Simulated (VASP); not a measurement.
# CeO2 (Fm-3m) in VASP: notebook

One crystal, CeO2, is run at these levels: PBE; tasks: single point.

Program: VASP 6.6.1. These are calculated values, not measurements. Logs are shortened: lines on timing, memory, paths and dates and some standing lists are left out, and cuts for length are marked.

### Step 1. Starting point

Symmetry: Fm-3m, No. 225, cubic system. The conventional cell has a = 5.297 Å, b = 5.297 Å, c = 5.297 Å, α = 90.00°, β = 90.00°, γ = 90.00°. Around Ce (site symmetry m-3m) lie 8 O at 2.29 Å. O (site symmetry -43m) is surrounded by 4 Ce at 2.29 Å.

### Step 2. Single point, PBE, collinear spin, typed start

INCAR

```
  PREC = Accurate
  ENCUT = 520
  EDIFF = 1E-6
  ISMEAR = -1
  SIGMA = 0.05
  LREAL = F
  LASPH = T
  NELM = 150
  ALGO = Normal
  ISIF = 2
  LWAVE = F
  LCHARG = F
  ISPIN = 2
  MAGMOM = 1 0 0
  LORBIT = 11
  LMAXMIX = 6
  GGA = PE
  NBANDS = 23
```

KPOINTS

```
Automatic mesh
0
Gamma
  9 9 9
```

POSCAR

```
CeO2
1.0
    0.0000000000      2.6484579828      2.6484579828
    2.6484579828      0.0000000000      2.6484579828
    2.6484579828      2.6484579828      0.0000000000
Ce O
1 2
Direct
    0.0000000000      0.0000000000      0.0000000000
    0.7500000000      0.7500000000      0.7500000000
    0.2500000000      0.2500000000      0.2500000000
```

Potentials or basis: VASP PAW PBE potentials, release 64 (Ce, O).

Run with:

```sh
cat potpaw_PBE.64/Ce/POTCAR potpaw_PBE.64/O/POTCAR > POTCAR
mpirun -np 1 vasp_std > vasp.out
```

OUTCAR:

```text
PREC = Accurate
   ENCUT = 520
   EDIFF = 1E-6
   ISMEAR = -1
   LREAL = F
   LASPH = T
   NELM = 150
   ISIF = 2
   ISPIN = 2
   LORBIT = 11
   GGA = PE

 ion  position               nearest neighbor table
   1  0.000  0.000  0.000-   2 2.29   2 2.29   2 2.29   2 2.29   3 2.29   3 2.29   3 2.29   3 2.29

   2  0.750  0.750  0.750-   1 2.29   1 2.29   1 2.29   1 2.29
   3  0.250  0.250  0.250-   1 2.29   1 2.29   1 2.29   1 2.29

  LATTYP: Found a face centered cubic cell.
 ALAT       =     5.2969159656

  Lattice vectors:

 A1 = (   0.0000000000,   2.6484579828,   2.6484579828)
 A2 = (   2.6484579828,   0.0000000000,   2.6484579828)
 A3 = (   2.6484579828,   2.6484579828,   0.0000000000)

Analysis of symmetry for initial positions (statically):
=====================================================================
 Subroutine PRICEL returns:
 Original cell was already a primitive cell.

 Routine SETGRP: Setting up the symmetry group for a
 face centered cubic supercell.

 Subroutine GETGRP returns: Found 48 space group operations
 (whereof 48 operations were pure point group operations)
 out of a pool of 48 trial point group operations.

The static configuration has the point symmetry O_h .

Analysis of symmetry for dynamics (positions and initial velocities):
=====================================================================
 Subroutine PRICEL returns:
 Original cell was already a primitive cell.

 Routine SETGRP: Setting up the symmetry group for a
 face centered cubic supercell.

 Subroutine GETGRP returns: Found 48 space group operations
 (whereof 48 operations were pure point group operations)
 out of a pool of 48 trial point group operations.

The dynamic configuration has the point symmetry O_h .

Analysis of structural, dynamic, and magnetic symmetry:
=====================================================================
 Subroutine PRICEL returns:
 Original cell was already a primitive cell.

 Routine SETGRP: Setting up the symmetry group for a
 face centered cubic supercell.

 Subroutine GETGRP returns: Found 48 space group operations
 (whereof 48 operations were pure point group operations)
 out of a pool of 48 trial point group operations.

The overall configuration has the point symmetry O_h .

 Subroutine INISYM returns: Found 48 space group operations
 (whereof 48 operations are pure point group operations),
 and found     1 'primitive' translations

----------------------------------------------------------------------------------------

                                     Primitive cell

  volume of cell :      37.1543

  direct lattice vectors                    reciprocal lattice vectors
     0.000000000  2.648457983  2.648457983    -0.188789100  0.188789100  0.188789100
     2.648457983  0.000000000  2.648457983     0.188789100 -0.188789100  0.188789100
     2.648457983  2.648457983  0.000000000     0.188789100  0.188789100 -0.188789100

  length of vectors
     3.745485199  3.745485199  3.745485199     0.326992314  0.326992314  0.326992314

  position of ions in fractional coordinates (direct lattice)
     0.000000000  0.000000000  0.000000000
     0.750000000  0.750000000  0.750000000
     0.250000000  0.250000000  0.250000000

  ion indices of the primitive-cell ions
   primitive index   ion index
                 1           1
                 2           2
                 3           3

----------------------------------------------------------------------------------------

 KPOINTS: Automatic mesh

Automatic generation of k-mesh.
 Grid dimensions read from file:
 generate k-points for:    9    9    9

 Generating k-lattice:

  Cartesian coordinates                     Fractional coordinates (reciprocal lattice)
    -0.020976567  0.020976567  0.020976567     0.111111111  0.000000000  0.000000000
     0.020976567 -0.020976567  0.020976567     0.000000000  0.111111111  0.000000000
     0.020976567  0.020976567 -0.020976567     0.000000000  0.000000000  0.111111111

  Length of vectors
     0.036332479  0.036332479  0.036332479

  Shift w.r.t. Gamma in fractional coordinates (k-lattice)
     0.000000000  0.000000000  0.000000000

 Subroutine IBZKPT returns following result:
 ===========================================

 Found     35 irreducible k-points:

 Following reciprocal coordinates:
            Coordinates               Weight
  0.000000  0.000000  0.000000      1.000000
  0.111111  0.000000  0.000000      8.000000
  0.222222  0.000000  0.000000      8.000000
  0.333333  0.000000  0.000000      8.000000
  0.444444  0.000000  0.000000      8.000000
  0.111111  0.111111  0.000000      6.000000
[... 16 lines left out ...]
 -0.333333  0.333333  0.000000     12.000000
  0.444444  0.444444  0.000000      6.000000
 [... further k-points ...]
   k-points           NKPTS =     35   k-points in BZ     NKDIM =     35   number of bands    NBANDS=     23
   number of dos      NEDOS =    301   number of ions     NIONS =      3
   total plane-waves  NPLWV =  21952
   dimension x,y,z NGX =    28 NGY =   28 NGZ =   28
   dimension x,y,z NGXF=    56 NGYF=   56 NGZF=   56
   ions per type =               1   2
   NGX,Y,Z   is equivalent  to a cutoff of  12.43, 12.43, 12.43 a.u.
   NGXF,Y,Z  is equivalent  to a cutoff of  24.86, 24.86, 24.86 a.u.
 SYSTEM =  unknown system
   PREC   = accura    normal or accurate (medium, high low for compatibility)
   ISTART =      0    job   : 0-new  1-cont  2-samecut
   ICHARG =      2    charge: 1-file 2-atom 10-const
   ISPIN  =      2    spin polarized calculation?
   LNONCOLLINEAR =      F non collinear calculations
   LSORBIT =      F    spin-orbit coupling
   LASPH  =      T    aspherical Exc in radial PAW
   ENCUT  =  520.0 eV  38.22 Ry    6.18 a.u.   6.96  6.96  6.96*2*pi/ulx,y,z
   NELM   =    150;   NELMIN=  2; NELMDL= -5     # of ELM steps
   EDIFF  = 0.1E-05   stopping-criterion for ELM
   LREAL  =      F    real-space projection
   EDIFFG = 0.1E-04   stopping-criterion for IOM
   NSW    =      0    number of steps for IOM
   IBRION =     -1    ionic relax: 0-MD 1-quasi-New 2-CG
   NFREE  =      0    steps in history (QN), initial steepest desc. (CG)
   ISIF   =      2    stress and relaxation
   ISYM   =      2    0-nonsym 1-usesym 2-fastsym
   POTIM  = 0.5000    time-step for ionic-motion
   TEBEG  =    0.0;   TEEND  =   0.0 temperature during run
   PSTRESS=    0.0 pullay stress
   NELECT =      24.0000    total number of electrons
   NUPDOWN=      -1.0000    fix difference up-down
   EMIN   =  10.00;   EMAX   =-10.00  energy-range for DOS
   EFERMI =   0.00;   METHOD = LEGACY
   ISMEAR =    -1;   SIGMA  =   0.05  broadening in eV -4-tet -1-fermi 0-gaus
   EFERMI_NEDOS =   21; number of points for ismear=-14 and -15
   IALGO  =     38    algorithm
   IMIX   =      4    mixing-type and parameters
     AMIX     =   0.40;   BMIX     =  1.00
     AMIX_MAG =   1.60;   BMIX_MAG =  1.00
  volume/ion in A,a.u.               =      12.38        83.58
  Fermi-wavevector in a.u.,A,eV,Ry     =   1.415171  2.674285 27.248498  2.002708
  Thomas-Fermi vector in A             =   2.536637
   LORBIT       =     11    0 simple, 1 ext, 2 COOP (PROOUT), +10 PAW based schemes
   GGA     = PE    functional components
   LHFCALC =     F    Hartree Fock is set to
   AEXX    =    0.0000 exact exchange contribution
   IVDW    =     0    specifies the selected vdW correction
   LEPSILON=     F    determine dielectric tensor
   LRPA    =     F    only Hartree local field effects (RPA)
 spin polarized calculation
  energy-cutoff  :      520.00
  volume of cell :       37.15
 maximum number of plane-waves:      1018
   NGX = 13   NGY = 13   NGZ = 13

 number of electron      24.0000014 magnetization      -0.0000355

 number of electron      24.0000014 magnetization       0.0000391

 Free energy of the ion-electron system (eV)
  ---------------------------------------------------
  ext. energy  EPLUGINS =         0.00000000
  ---------------------------------------------------
  free energy    TOTEN  =       -26.01629893 eV

  energy without entropy =      -26.01629893  energy(sigma->0) =      -26.01629893

 E-fermi :   7.0934     XC(G=0): -11.6767

 val. band max:        6.0123836009   @ k =  -0.3333   0.2222   0.0000
 cond. band min:       8.2123148712   @ k =  -0.4444   0.1111   0.0000
 fundamental gap:      2.1999312703
 Fermi energy:         7.0934214689

 spin component 1

 k-point     1 :       0.0000    0.0000    0.0000
  band No.  band energies     occupation
      1     -26.2867      1.00000
      2     -10.4278      1.00000
      3      -9.5129      1.00000
      4      -8.3427      1.00000
      5      -8.3427      1.00000
      6      -8.3427      1.00000
[... 15 lines left out ...]
     22      13.3902      0.00000
     23      19.2035      0.00000
[... 575 lines left out ...]
      1     -25.9104      1.00000
      2     -13.1507      1.00000
      3     -10.3617      1.00000
      4      -9.0897      1.00000
      5      -9.0897      1.00000
      6      -4.9603      1.00000
[... 15 lines left out ...]
     22      15.0715      0.00000
     23      17.2783      0.00000

 [... further k-points ...]

 spin component 2

 k-point     1 :       0.0000    0.0000    0.0000
  band No.  band energies     occupation
      1     -26.2867      1.00000
      2     -10.4278      1.00000
      3      -9.5129      1.00000
      4      -8.3426      1.00000
      5      -8.3426      1.00000
      6      -8.3426      1.00000
[... 15 lines left out ...]
     22      13.3902      0.00000
     23      19.2036      0.00000
[... 575 lines left out ...]
      1     -25.9104      1.00000
      2     -13.1507      1.00000
      3     -10.3617      1.00000
      4      -9.0896      1.00000
      5      -9.0896      1.00000
      6      -4.9603      1.00000
[... 15 lines left out ...]
     22      15.0715      0.00000
     23      17.2784      0.00000

 [... further k-points ...]

------------------------ aborting loop because EDIFF is reached ----------------------------------------

  FORCE on cell =-STRESS in cart. coord.  units (eV):
  Direction    XX          YY          ZZ          XY          YZ          ZX
  --------------------------------------------------------------------------------------
  -------------------------------------------------------------------------------------
  Total        4.6180420      4.6180420      4.6180420     -0.0000000      0.0000000      0.0000000
  in kB      199.1403199    199.1403199    199.1403199     -0.0000000      0.0000000      0.0000000
  external PRESSURE =     199.1403199 kB  Pullay stress =       0.0000000 kB

 VOLUME and BASIS-vectors are now :
 -----------------------------------------------------------------------------
  energy-cutoff  :      520.00
  volume of cell :       37.15
      direct lattice vectors                 reciprocal lattice vectors
     0.000000000  2.648457983  2.648457983    -0.188789100  0.188789100  0.188789100
     2.648457983  0.000000000  2.648457983     0.188789100 -0.188789100  0.188789100
     2.648457983  2.648457983  0.000000000     0.188789100  0.188789100 -0.188789100

 POSITION                                       TOTAL-FORCE (eV/Angst)
 -----------------------------------------------------------------------------------
      0.00000      0.00000      0.00000        -0.000000     -0.000000     -0.000000
      3.97269      3.97269      3.97269        -0.000000     -0.000000     -0.000000
      1.32423      1.32423      1.32423         0.000000      0.000000      0.000000
 -----------------------------------------------------------------------------------
    total drift:                                0.000000      0.000000      0.000000

  FREE ENERGIE OF THE ION-ELECTRON SYSTEM (eV)
  ---------------------------------------------------
  free  energy   TOTEN  =       -26.0162989325 eV

  energy  without entropy=      -26.0162989323  energy(sigma->0) =      -26.01629893

 total charge

# of ion       s       p       d       f       tot
--------------------------------------------------
    1        2.031   5.822   0.989   1.004   9.846
    2        1.582   3.473   0.000   0.000   5.055
    3        1.582   3.473   0.000   0.000   5.055
--------------------------------------------------
tot          5.194  12.769   0.989   1.004  19.956

 magnetization (x)

# of ion       s       p       d       f       tot
--------------------------------------------------
    1       -0.000   0.000   0.000   0.000   0.000
    2       -0.000  -0.000   0.000   0.000  -0.000
    3       -0.000  -0.000   0.000   0.000  -0.000
--------------------------------------------------
tot         -0.000  -0.000   0.000   0.000   0.000
```

Run time: 91 s. Hardware: 1 thread of AMD EPYC 7R13 (Zen 3), shared host; peak memory 0.19 GiB.

What came out:

```yaml
Free_energy: -26.0163 eV
Pressure: 19.9 GPa
Band_gap_on_the_k_mesh: 2.20 eV, indirect (least direct gap 2.27 eV)
Net_moment: 0.00 μB per cell
Valence_electrons_inside_the_program's_atomic_spheres: Ce 9.85; O 5.05
```

Caveat: the magnetic or orbital state may not be the lowest; so large a pressure means that the cell lies far from this level's equilibrium, or that cutoff or potentials fall short; spin-orbit coupling is left out, which moves the levels of the heavy elements; an odd mesh through Γ misses points on the zone boundary, where band edges often lie; without U or exact exchange the f levels are misplaced, which can shift volumes. A hybrid or GW would open this gap; PBE tends to underestimate it.

### Step 3. Single point, PBE, collinear spin, typed start

This run uses another cell than the first one, of 13.97 Å³/atom, 1.128 times its volume.

INCAR

```
SYSTEM = CeO2
PREC     = Accurate       ! precision mode
ENCUT    = 520            ! plane-wave cutoff, eV
EDIFF    = 1E-7           ! SCF threshold, eV
ISMEAR   = -1             ! smearing method
SIGMA    = 0.05           ! smearing width, eV
LREAL    = .False.        ! projectors in reciprocal space
LASPH    = .True.         ! aspherical terms in the spheres
NELM     = 150            ! most SCF steps
ALGO     = Normal         ! electronic algorithm
ISIF     = 2              ! what is computed and relaxed
LWAVE    = .False.        ! write WAVECAR
LCHARG   = .True.         ! write CHGCAR
ISPIN    = 2              ! spin polarisation
MAGMOM   = 1 0 0          ! initial moments
LORBIT   = 11             ! projections on sites
LMAXMIX  = 6              ! l up to which the mixer works
GGA      = PE             ! functional
LELF     = .True.         ! ELF
LVHAR    = .True.       
NBANDS   = 23             ! bands
```

KPOINTS

```
Automatic mesh
0
Gamma
  9 9 9
  0 0 0
```

POSCAR

```
CeO2
1.0
    0.0000000000      2.7566762073      2.7566762073
    2.7566762073      0.0000000000      2.7566762073
    2.7566762073      2.7566762073      0.0000000000
Ce O
1 2
Direct
    0.0000000000      0.0000000000      0.0000000000
    0.7500000000      0.7500000000      0.7500000000
    0.2500000000      0.2500000000      0.2500000000
```

Potentials or basis: VASP PAW PBE potentials, release 64 (Ce, O).

Run with:

```sh
cat potpaw_PBE.64/Ce/POTCAR potpaw_PBE.64/O/POTCAR > POTCAR
mpirun -np 1 vasp_std > vasp.out
```

Wall time 2.2 min (1 thread of AMD EPYC 7R13 (Zen 3), shared host); peak memory 0.21 GiB.

The run converged. Its results:

* Free energy: -26.2161 eV
* Pressure: -4.4 GPa
* Band gap on the k mesh: 1.85 eV, indirect (least direct gap 1.90 eV)
* Net moment: 0.00 μB per cell
* Valence electrons inside the program's atomic spheres: Ce 9.58; O 4.99

Levels at points of the mesh, in eV from the valence-band top:
Spin up:
```
           k point  band 9  band 10  band 11  band 12  band 13  band 14  band 15  band 16
(0.00, 0.00, 0.00)   -3.51    -0.49    -0.49    -0.49     2.12     2.12     2.12     2.32
```
Spin down:
| k point | band 9 | band 10 | band 11 | band 12 | band 13 | band 14 | band 15 | band 16 |
| --- | --- | --- | --- | --- | --- | --- | --- | --- |
| (0.00, 0.00, 0.00) | -3.51 | -0.49 | -0.49 | -0.49 | 2.12 | 2.12 | 2.12 | 2.32 |

Caveat: the magnetic or orbital state may not be the lowest; spin-orbit coupling is left out, which moves the levels of the heavy elements; an odd mesh through Γ misses points on the zone boundary, where band edges often lie; without U or exact exchange the f levels are misplaced, which can shift volumes.
